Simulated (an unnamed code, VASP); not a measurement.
# CaS (Oldhamite) in two plane-wave programs

Aim: how closely do two programs agree when they are given the same cell, functional and k mesh? The cell is taken from a series of VASP runs on this material, whose earlier steps may have relaxed, scaled or displaced it; both programs get it as it stands.

Method: plane waves, with VASP 6.6.1 beside it; band structure at HSE06 and band structure at PBE0, in the unnamed code.

## (1) Starting point

The structure is cubic, space group Fm-3m (No. 225). The conventional cell has a = 5.690 Å, b = 5.690 Å, c = 5.690 Å, α = 90.00°, β = 90.00°, γ = 90.00°. Ca has 6 S at 2.85 Å nearest. Nearest to S lie 6 Ca at 2.85 Å. Farther neighbours and most contacts between anions are not listed.

As a file:

```xyz
2
Lattice="0.0000 2.8451 2.8451 2.8451 0.0000 2.8451 2.8451 2.8451 0.0000" Properties=species:S:1:pos:R:3 pbc="T T T"
Ca    0.0000    0.0000    0.0000
S     2.8451    2.8451    2.8451
```

## (2) VASP: band structure, HSE06

Levels along a path test the potential and the projectors away from the mesh points.

Lines of VASP's logs that name or quote its potential files are left out.

The run reads the wave functions of an earlier VASP run, which isn't shown here.

INCAR reads:

```
SYSTEM = CaS
PREC = Accurate
ENCUT = 350
EDIFF = 1E-06
NELM = 100
ISMEAR = 0
SIGMA = 0.03
LREAL = .FALSE.
ALGO = Normal
LHFCALC = .TRUE.
AEXX = 0.25
GGA = PE
HFSCREEN = 0.2
LASPH = .TRUE.
NBANDS = 14
PRECFOCK = Fast
LORBIT = 11
LWAVE = .FALSE.
LCHARG = .FALSE.
KPAR = 4
```

POSCAR reads:

```
CaS
1.0
    0.0000000000      2.8451500000      2.8451500000
    2.8451500000      0.0000000000      2.8451500000
    2.8451500000      2.8451500000      0.0000000000
Ca S
1 1
Direct
    0.0000000000      0.0000000000      0.0000000000
    0.5000000000      0.5000000000      0.5000000000
```

KPOINTS reads:

```
Automatic mesh
0
Gamma
4 4 4
0 0 0
```

KPOINTS_OPT reads:

```
Line mode
10
Line-mode
Reciprocal
  0.00000000   0.00000000   0.00000000 GAMMA
  0.50000000   0.00000000   0.50000000 X

  0.50000000   0.00000000   0.50000000 X
  0.50000000   0.25000000   0.75000000 W

  0.50000000   0.25000000   0.75000000 W
  0.37500000   0.37500000   0.75000000 K

  0.37500000   0.37500000   0.75000000 K
  0.00000000   0.00000000   0.00000000 GAMMA

  0.00000000   0.00000000   0.00000000 GAMMA
  0.50000000   0.50000000   0.50000000 L

  0.50000000   0.50000000   0.50000000 L
  0.62500000   0.25000000   0.62500000 U

  0.62500000   0.25000000   0.62500000 U
  0.50000000   0.25000000   0.75000000 W

  0.50000000   0.25000000   0.75000000 W
  0.50000000   0.50000000   0.50000000 L

  0.50000000   0.50000000   0.50000000 L
  0.37500000   0.37500000   0.75000000 K

  0.62500000   0.25000000   0.62500000 U
  0.50000000   0.00000000   0.50000000 X
```

The projector-augmented-wave data sets are Ca_sv and S (PBE family, release 64).

Command:

```
mpirun -np 4 vasp_std
```

Numbers of over 12 decimals in the logs are rounded to 6 here.

Log:

```text
[banner, memory and clock lines left out]
running    4 mpi-ranks, on    1 nodes
 distrk:  each k-point on    1 cores,    4 groups
 distr:  one band on    1 cores,    1 groups

 POSCAR found type information on POSCAR CaS
 POSCAR found :  2 types and       2 ions
 LDA part: xc-table for (Slater+PW92), standard interpolation
 found WAVECAR, reading the header
 POSCAR, INCAR and KPOINTS ok, starting setup
 FFT: planning ... GRIDC
 FFT: planning ... GRID_SOFT
 FFT: planning ... GRID
 reading WAVECAR
 the WAVECAR file was read successfully
 initial charge from wavefunction
 entering main loop
       N       E                     dE             d eps       ncg     rms          rms(c)
DAV:   1    -0.116744200881E+02   -0.11674E+02   -0.61194E-01   254   0.697E+00    0.258E+00
DAV:   2    -0.116775016672E+02   -0.30816E-02   -0.35961E-02   276   0.156E+00    0.187E+00
DAV:   3    -0.116734621746E+02    0.40395E-02   -0.53836E-03   266   0.451E-01    0.121E+00
DAV:   4    -0.116728856899E+02    0.57648E-03   -0.13020E-03   294   0.209E-01    0.758E-01
DAV:   5    -0.116726739352E+02    0.21175E-03   -0.14796E-04   276   0.930E-02    0.421E-01
DAV:   6    -0.116725801204E+02    0.93815E-04   -0.38179E-05   278   0.534E-02    0.218E-01
DAV:   7    -0.116725498682E+02    0.30252E-04   -0.14509E-05   236   0.311E-02    0.109E-01
DAV:   8    -0.116725401325E+02    0.97356E-05   -0.39612E-06   260   0.171E-02    0.543E-02
DAV:   9    -0.116725367292E+02    0.34034E-05   -0.14174E-06   212   0.105E-02    0.270E-02
DAV:  10    -0.116725356587E+02    0.10705E-05   -0.62923E-07   202   0.720E-03    0.130E-02
DAV:  11    -0.116725353617E+02    0.29694E-06   -0.29276E-07   136   0.454E-03
   1 F= -.11672535E+02 E0= -.11672535E+02  d E =-.891403E-38
 Start KPOINTS_OPT (optional k-point list driver)
k-point batch [1-8\100]
       N       E                     dE             ncg
DAV:   1    -0.724188856876E+03   -0.22098E+04      224
DAV:   2    -0.161975103495E+04   -0.89556E+03      296
DAV:   3    -0.167735596681E+04   -0.57605E+02      278
DAV:   4    -0.167898567698E+04   -0.16297E+01      320
DAV:   5    -0.167901585742E+04   -0.30180E-01      294
DAV:   6    -0.167901635043E+04   -0.49301E-03      314
DAV:   7    -0.167901636048E+04   -0.10051E-04      272
DAV:   8    -0.167901636062E+04   -0.13972E-06      172
[...]
k-point batch [97-100\100]
       N       E                     dE             ncg
DAV:   1     0.145373705792E+04   -0.24410E+04      112
DAV:   2     0.104010409872E+04   -0.41363E+03      148
DAV:   3     0.101664324913E+04   -0.23461E+02      148
DAV:   4     0.101590805122E+04   -0.73520E+00      168
DAV:   5     0.101589651925E+04   -0.11532E-01      136
DAV:   6     0.101589640775E+04   -0.11151E-03      168
DAV:   7     0.101589640605E+04   -0.16947E-05      104
DAV:   8     0.101589640601E+04   -0.40891E-07      104
```

From OUTCAR (step 2):

```text
ion  position               nearest neighbor table
   1  0.000  0.000  0.000-   2 2.85   2 2.85   2 2.85   2 2.85   2 2.85   2 2.85
   2  0.500  0.500  0.500-   1 2.85   1 2.85   1 2.85   1 2.85   1 2.85   1 2.85

  LATTYP: Found a face centered cubic cell.
 ALAT       =     5.6903000000

 Subroutine GETGRP returns: Found 48 space group operations
 (whereof 48 operations were pure point group operations)

The static configuration has the point symmetry O_h .

 Found      8 irreducible k-points:

   k-points           NKPTS =      8   k-points in BZ     NKDIM =     64   number of bands    NBANDS=     14

   dimension x,y,z NGX =    28 NGY =   28 NGZ =   28
   dimension x,y,z NGXF=    56 NGYF=   56 NGZF=   56

   ENCUT  =  350.0 eV  25.72 Ry    5.07 a.u.   6.14  6.14  6.14*2*pi/ulx,y,z

   NELECT =      16.0000    total number of electrons

 k-points in reciprocal lattice and weights: Automatic mesh
   0.00000000  0.00000000  0.00000000       0.016
   0.25000000  0.00000000  0.00000000       0.125
   0.50000000  0.00000000  0.00000000       0.062
   0.25000000  0.25000000  0.00000000       0.094
   0.50000000  0.25000000  0.00000000       0.375
  -0.25000000  0.25000000  0.00000000       0.188
   0.50000000  0.50000000  0.00000000       0.047
  -0.25000000  0.50000000  0.25000000       0.094

  exchange ACFDT corr.  =         0.00000000  see jH, gK, PRB 81, 115126

 average (electrostatic) potential at core
       1 -40.3707       2 -83.0801

 E-fermi :   2.3780

 k-point     1 :       0.0000    0.0000    0.0000
  band No.  band energies     occupation
    ...
      4     -19.5762      2.00000
      5     -10.4092      2.00000
      6       2.1089      2.00000
      7       2.1089      2.00000
      8       2.1089      2.00000
      9       7.3257      0.00000
     10       7.6086      0.00000
     11       7.6086      0.00000
     12       7.6086      0.00000
     13       8.2810      0.00000
    ...

 k-point     2 :       0.2500    0.0000    0.0000
  band No.  band energies     occupation
    ...
      4     -19.5818      2.00000
      5      -9.9774      2.00000
      6       0.1404      2.00000
      7       1.4138      2.00000
      8       1.4138      2.00000
      9       7.5900      0.00000
     10       8.5264      0.00000
     11       8.5264      0.00000
     12       9.6519      0.00000
     13       9.8190      0.00000
    ...

 k-point     3 :       0.5000    0.0000    0.0000
  band No.  band energies     occupation
    ...
      4     -19.5875      2.00000
      5      -9.4888      2.00000
      6      -1.2879      2.00000
      7       0.8824      2.00000
      8       0.8824      2.00000
      9       8.3146      0.00000
     10       9.8014      0.00000
     11      10.0418      0.00000
     12      10.0418      0.00000
     13      12.1581      0.00000
    ...

  energy-cutoff  :      350.00
  volume of cell :       46.06
      direct lattice vectors                 reciprocal lattice vectors
     0.000000000  2.845150000  2.845150000    -0.175737659  0.175737659  0.175737659
     2.845150000  0.000000000  2.845150000     0.175737659 -0.175737659  0.175737659
     2.845150000  2.845150000  0.000000000     0.175737659  0.175737659 -0.175737659

 POSITION                                       TOTAL-FORCE (eV/Angst)
 -----------------------------------------------------------------------------------
      0.00000      0.00000      0.00000         0.000000     -0.000000      0.000000
      2.84515      2.84515      2.84515        -0.000000      0.000000     -0.000000
 -----------------------------------------------------------------------------------
    total drift:                                0.000000      0.000001      0.000001

  FREE ENERGIE OF THE ION-ELECTRON SYSTEM (eV)
  ---------------------------------------------------
  free  energy   TOTEN  =       -11.6725353617 eV

  energy  without entropy=      -11.6725353617  energy(sigma->0) =      -11.67253536

 total charge
# of ion       s       p       d       tot
------------------------------------------
    1        2.029   5.863   0.206   8.098
    2        1.306   2.501   0.000   3.807
--------------------------------------------------
tot          3.334   8.364   0.206  11.905

[... 3 further parts left out ...]
```

## (3) the unnamed code: band structure, HSE06

The unnamed code runs on its default PAW (the set named soft_2) files.

The same cell, functional, mesh and smearing now go to the unnamed code, which takes its cutoff from its data sets.

input.yaml reads:

```yaml
crystal:
  lattice:
    - [0.0, 2.84515, 2.84515]
    - [2.84515, 0.0, 2.84515]
    - [2.84515, 2.84515, 0.0]
  atoms:
    - { symbol: Ca, position: [0.0, 0.0, 0.0] }
    - { symbol: S, position: [0.5, 0.5, 0.5] }
hamiltonian:
  xc: { exchange: pbe, correlation: pbe, exx: { coeff: 0.25, omega: 0.2 } }
  pseudopotentials: { kind: paw }
kpoints:
  mp_grid: { grid: [4, 4, 4] }
  band_path:
    path:
      - [0.0, 0.0, 0.0]
      - [0.5, 0.0, 0.5]
      - [0.5, 0.22222, 0.72222]
      - [0.40278, 0.34722, 0.75]
      - [0.125, 0.125, 0.25]
      - [0.27778, 0.27778, 0.27778]
      - [0.55556, 0.38889, 0.55556]
      - [0.58333, 0.25, 0.66667]
      - [0.5, 0.30556, 0.69444]
      - [0.48611, 0.48611, 0.52778]
      - [0.625, 0.25, 0.625]
      - [0.5, 0.0, 0.5]
    npoints: 1
scf:
  occupations: { method: gaussian, width: 0.03 }
  n_extra_bands: 7
output:
  forces: true
  stress: true
  eigenvalues: true
  write_density: true
  write_potential: true
  elf: true
  volumetric_format: npy
```

Command:

```
dft run input.yaml --threads 4 --pin off --max-ram 9216MiB --backend cpu --events-out ev --progress --plain --runs-dir out
```

Log:

```text
Warning: output.stress: scf.convergence.dr2_threshold = 1e-7 eV (the SCF's general default) is looser than the 2e-10 eV advised for a printed stress (1e-10 eV for each atom of the cell: 2). What an SCF threshold leaves in a stress goes as its square root, and in the free energy as the threshold itself, and one threshold admits the most on a small cell: [figures from the program's tests cut] Set scf.convergence.dr2_threshold to 2e-10 eV or tighter. The threshold is an SCF's pass mark: one that does not reach it within its budget of iterations ends unconverged, or closes short of it on a stop that the run arms, and scf.convergence.dr2_threshold's page says what that costs each kind of run
Warning: output.stress: scf.exx.energy_threshold = 1e-6 eV is looser than the 2e-8 eV advised for a stress under a hybrid functional (1e-8 eV for each atom of the cell: 2). Every SCF of the exchange loop can meet its threshold on dr2 while the loop round them stops early: no threshold on dr2 bounds what that leaves in the stress. Set scf.exx.energy_threshold to 2e-8 eV or tighter. The threshold is the loop's pass mark: a loop that does not reach it within its budget of cycles ends unconverged, and scf.exx.energy_threshold's page has the law
scf.n_extra_bands = 7 over 8 filled bands (N_el = 16.0): the run solves 15 bands
Engine: dft, aarch64-unknown-linux-gnu
Pseudopotentials: kind: paw
Pseudopotential: Ca, paw, valence charge 10, recommended cutoff 420 eV (normal), Ca.paw
Pseudopotential: S, paw, valence charge 6, recommended cutoff 420 eV (normal), S.paw
Functional definition: unnamed
  parameter a_1 = 0.25
  parameter omega_1 = 0.2/angstrom
  exchange = pbe_x + (-a_1)*pbe_x_sr(omega_1) + a_1*exact_x_sr(omega_1)
  correlation = pbe_c
Crystal: 2 atoms, lattice volume = 46.062 Å³
Basis set: ecut = 420 eV, 893 PW (Γ), exchange–correlation on 54×54×54 points (8 copies of the dense FFT grid, shifted against one another)
Bands: 15, of which v1, the nominal top of the filled ones, is band 8 counted from 1 (7 counted from 0)
Symmetry: 48 space group operations
Space group: Fm-3m (ITA 225), of the structure as read, at distance tolerance 3.6e-5 Å
k-points: 8 of 64
Non-local potential: Ca, projectors of the file, l = 0: 3, l = 1: 2, l = 2: 2
Non-local potential: S, projectors of the file, l = 0: 2, l = 1: 2, l = 2: 2
PAW form: soft (Blöchl's): semilocal exchange-correlation on the pseudo side does not see the compensation charge
PAW frozen core: Ca, regenerated for the run's functional, and the local potential with it (the file was generated under x = pbe(κ = 0.804, μ = 0.219515), c = pbe(β = 0.066725))
PAW frozen core: S, regenerated for the run's functional, and the local potential with it (the file was generated under x = pbe(κ = 0.804, μ = 0.219515), c = pbe(β = 0.066725))
PAW one-centre angular grid: Ca, 110 points (default); XC on 64 Gauss nodes
PAW one-centre angular grid: S, 110 points (default); XC on 64 Gauss nodes
Initial density: superposition of atomic densities (neutral atoms: chi_scale 0, normalization atom), corrected by the library's trained network
Initial wavefunctions: pseudopotential atomic-orbital guess
Functional: x = pbe(κ = 0.804, μ = 0.219515), c = pbe(β = 0.066725), warm-up for x = pbe(κ = 0.804, μ = 0.219515) + 0.25 (exact − pbe) at short range (hse, ω = 0.2 Å⁻¹), c = pbe(β = 0.066725)
SCF iter   1: F=—  HF=-2723.248321 eV  |F-HF|=—  |Δ(HF+E_count)|=         —  Δρ=4.68e-4  dr2=9.27e-5  ethr=1.77e-3  ⟨swp⟩=2.1  Hψ=921  notcnv=0
preconditioner: auto → none  [insulator: Δε(μ)=2.340 eV  Ē_g=17.408 eV  σ=0.030 eV  W_gap=1.00  n_scr=14 (ndim 8)  ℏωp=20.5 eV  f_vac=0.000  D(μ)=0.00/eV (n_scr^D=0)]
iter 2 solved again at ethr=3.29e-8 eV; its pass at ethr=5.79e-7 eV (dr2=5.27e-6 eV) is discarded
SCF iter   2: F=-2723.248350 eV  HF=-2723.248322 eV  |F-HF|=2.81e-5  |Δ(HF+E_count)|=   5.52e-7  Δρ=1.44e-4  dr2=5.24e-6  ethr=3.29e-8  ⟨swp⟩=2.6  Hψ=468  notcnv=0  defer=1
SCF 1 stopped early in 2 iterations: F = -2723.248350 eV  dr2 = 5.24e-6
  greatest PAW one-centre occupation: 0.995 electrons in one spin orbital (limit 2), on the Ca atom at site 0 (counted from 0), in its partial waves of l = 0
Initial density: handed on by an earlier stage of this run
Initial wavefunctions: those handed on with the density
Functional: x = pbe(κ = 0.804, μ = 0.219515) + 0.25 (exact − pbe) at short range (hse, ω = 0.2 Å⁻¹), c = pbe(β = 0.066725)
Exchange kernel: α = 0.2500, screened, ω = 0.2000 Å⁻¹, Wigner–Seitz truncation, v(0) = 1103.8621 eV·Å³, q-mesh 4×4×4, nearest image of the exchange supercell L = 16.09 Å, pair-density grid 15×15×15, without the augmentation charges, whose exchange is taken in its separable form by FFT convolution over the k-point mesh (sized by the pseudopotential files, 24×24×24 at the most), smooth part of the exact exchange by density-matrix convolution
Frozen-core exchange: fock
SCF iter   1: F=—  HF=-2724.800894 eV  |F-HF|=—  |Δ(HF+E_count)|=         —  Δρ=4.09e-3  dr2=1.40e-2  ethr=3.28e-7  ⟨swp⟩=9.9  Hψ=719  notcnv=0
preconditioner: auto → none  [insulator: Δε(μ)=3.492 eV  Ē_g=12.343 eV  σ=0.030 eV  W_gap=1.00  n_scr=14 (ndim 8)  ℏωp=15.5 eV  f_vac=0.000  D(μ)=0.00/eV (n_scr^D=0)]
SCF iter   2: F=—  HF=-2724.795234 eV  |F-HF|=—  |Δ(HF+E_count)|=   5.66e-3  Δρ=1.75e-3  dr2=1.35e-3  ethr=3.28e-7  ⟨swp⟩=4.4  Hψ=437  notcnv=0
SCF iter   3: F=—  HF=-2724.798377 eV  |F-HF|=—  |Δ(HF+E_count)|=   3.14e-3  Δρ=9.38e-4  dr2=3.61e-4  ethr=3.28e-7  ⟨swp⟩=4.4  Hψ=355  notcnv=0  defer=1
SCF iter   4: F=—  HF=-2724.798256 eV  |F-HF|=—  |Δ(HF+E_count)|=   1.21e-4  Δρ=3.39e-4  dr2=5.29e-5  ethr=3.28e-7  ⟨swp⟩=3.0  Hψ=227  notcnv=0
SCF iter   5: F=—  HF=-2724.798246 eV  |F-HF|=—  |Δ(HF+E_count)|=   1.01e-5  Δρ=2.31e-5  dr2=5.68e-6  ethr=2.36e-7  ⟨swp⟩=2.0  Hψ=185  notcnv=0
SCF iter   6: F=—  HF=-2724.798284 eV  |F-HF|=—  |Δ(HF+E_count)|=   3.77e-5  Δρ=7.32e-5  dr2=4.68e-6  ethr=9.14e-10  ⟨swp⟩=4.6  Hψ=424  notcnv=0  defer=1
SCF iter   7: F=-2724.798281 eV  HF=-2724.798282 eV  |F-HF|=1.04e-6  |Δ(HF+E_count)|=   1.63e-6  Δρ=6.48e-6  dr2=1.75e-7  ethr=9.14e-10  ⟨swp⟩=4.8  Hψ=291  notcnv=0
SCF 2 stopped early in 7 iterations: F = -2724.798281 eV  dr2 = 1.75e-7
  greatest PAW one-centre occupation: 0.996 electrons in one spin orbital (limit 2), on the Ca atom at site 0 (counted from 0), in its partial waves of l = 0
hybrid outer 1: dexx = +3.878e-3 eV, tail = 4.58e-6 eV
Exchange kernel: α = 0.2500, screened, ω = 0.2000 Å⁻¹, Wigner–Seitz truncation, v(0) = 1103.8621 eV·Å³, q-mesh 4×4×4, nearest image of the exchange supercell L = 16.09 Å, pair-density grid 15×15×15, without the augmentation charges, whose exchange is taken in its separable form by FFT convolution over the k-point mesh (sized by the pseudopotential files, 24×24×24 at the most), smooth part of the exact exchange by density-matrix convolution
Frozen-core exchange: fock
SCF iter   1: F=—  HF=-2724.798274 eV  |F-HF|=—  |Δ(HF+E_count)|=         —  Δρ=3.38e-5  dr2=2.64e-7  ethr=1.43e-7  ⟨swp⟩=4.5  Hψ=320  notcnv=0
preconditioner: auto → none  [insulator: Δε(μ)=3.425 eV  Ē_g=12.226 eV  σ=0.030 eV  W_gap=1.00  n_scr=14 (ndim 8)  ℏωp=15.5 eV  f_vac=0.000  D(μ)=0.00/eV (n_scr^D=0)]
SCF iter   2: F=—  HF=-2724.798274 eV  |F-HF|=—  |Δ(HF+E_count)|=   6.42e-8  Δρ=1.39e-5  dr2=2.18e-8  ethr=1.19e-9  ⟨swp⟩=3.1  Hψ=227  notcnv=0
SCF iter   3: F=-2724.798274 eV  HF=-2724.798274 eV  |F-HF|=1.38e-9  |Δ(HF+E_count)|=   3.66e-9  Δρ=1.65e-6  dr2=7.86e-9  ethr=9.61e-11  ⟨swp⟩=3.2  Hψ=248  notcnv=0
SCF 3 converged in 3 iterations: F = -2724.798274 eV  dr2 = 7.86e-9
  Residual-converged pass: ⟨swp⟩=2.8  Hψ=203  notcnv=0  max |occ|·‖R‖ = 2.2e-6 eV (tolerance 2.4e-6 eV)  dr2=7.93e-9  dr2_onsite=6.96e-11  max |Δocc| = 0.0e0
hybrid outer 2: dexx = +5.776e-8 eV, tail = 1.73e-8 eV, Δε = 9.08e-4 eV (about 6.20e-5 eV left of the loop's levels)
NSCF: frozen V_eff on 12 k-points
hybrid SCF converged: 2 outer / 10 inner (+2 warm-up), last move |dexx| = 5.78e-8 eV, tail = 1.73e-8 eV
Stability not checked: this state was not tested for a lower state beside it, because the functional holds exact exchange (a hybrid, or Hartree-Fock), whose exchange loop this test does not read (fock_operator; see scf.lower_state_search)
Free energy (F): -2724.798274 eV
Frozen-core exchange: fock
Harris-Foulkes:  -2724.798274 eV  (|F-HF|=1.38e-9)
Internal energy: -2724.798274 eV  (E = F + TS)
E sigma→0 (E₀):  -2724.798274 eV
Fermi energy:    7.070344 eV
--- Per-component energies (eV) ---
  E_band       = -162.494349
  E_kinetic    = 386.388318
  E_local      = -820.497245  (includes V_loc(G=0)·N_el)
  E_nonlocal   = 91.160747
  E_hartree    = 269.065509
  E_xc         = -188.767619
  E_vxc        = -207.549202  (∫ρ·V_xc dr)
  E_exx        = -40.425074  (= α·E_x^exact, valence–valence)
  E_paw        = -1467.064912  (= ΣΔE_a)
  E_vpaw       = -69.277646  (= ΣTr[D̂ρ^β])
  E_aug_tail   = -0.000004  (compensation charges beyond the density's cutoff)
  E_ewald      = -954.412324
  E_core_change = -0.245671  (= ΣΔE_core)
  E_smearing   = -0.000000  (= −TS)
  E_closure    = 0.000000  (closes the sum)
  Σ components = -2724.798274   (vs F -2724.798274, Δ=0.00e0)
--- Forces (eV/Å), atoms counted from 1 ---
  atom   1  Ca    -0.00000000    -0.00000000     0.00000000
  atom   2  S      0.00000000    -0.00000000    -0.00000000
  max |Σ_I F_I| component: 3.94e-30 eV/Å
--- Stress (GPa, compression-positive) ---
        0.338716       0.000000      -0.000000
        0.000000       0.338716      -0.000000
        0.000000       0.000000       0.338716
  P = ⅓ Tr σ = 0.3387 GPa (3.387 kbar)
--- Band table (eV; the first three rows and the last of 8) ---
  k-point 0: bands = [... 4 lower, -7.1506, 5.3580, 5.3580, 5.3580, 10.5802, 10.8558, 10.8558, 10.8558, ... 3 higher]
  k-point 1: bands = [... 4 lower, -6.7221, 3.3933, 4.6661, 4.6661, 10.8386, 11.7685, 11.7685, 12.9024, ... 3 higher]
  k-point 2: bands = [... 4 lower, -6.2368, 1.9678, 4.1367, 4.1367, 11.5625, 13.0412, 13.2765, 13.2765, ... 3 higher]
  k-point 7: bands = [... 4 lower, -6.3111, 3.3880, 3.3880, 3.6784, 11.5238, 11.5238, 12.7433, 13.4750, ... 3 higher]
```

The job ended after 11 s (4 threads of Arm Neoverse V1, shared host; peak memory 0.54 GiB).

The column dr2 measures how far the density is from self-consistency, as an energy; F and HF (Harris–Foulkes) agree once it is small.

(Continued in part 2 of 2.)

[Lines on the potential files, build, host, timing and source positions are cut from VASP's logs without a mark.]

[Logs are printed without paths, hosts, clocks, repeated set-up lines and the standing remarks that a program may print on its own settings, such as how far it seeks lower states.]

[Hosts, paths, dates, database ids (printed as entryN), source tags and the programs' standing remarks are cut or masked in the printed files.]
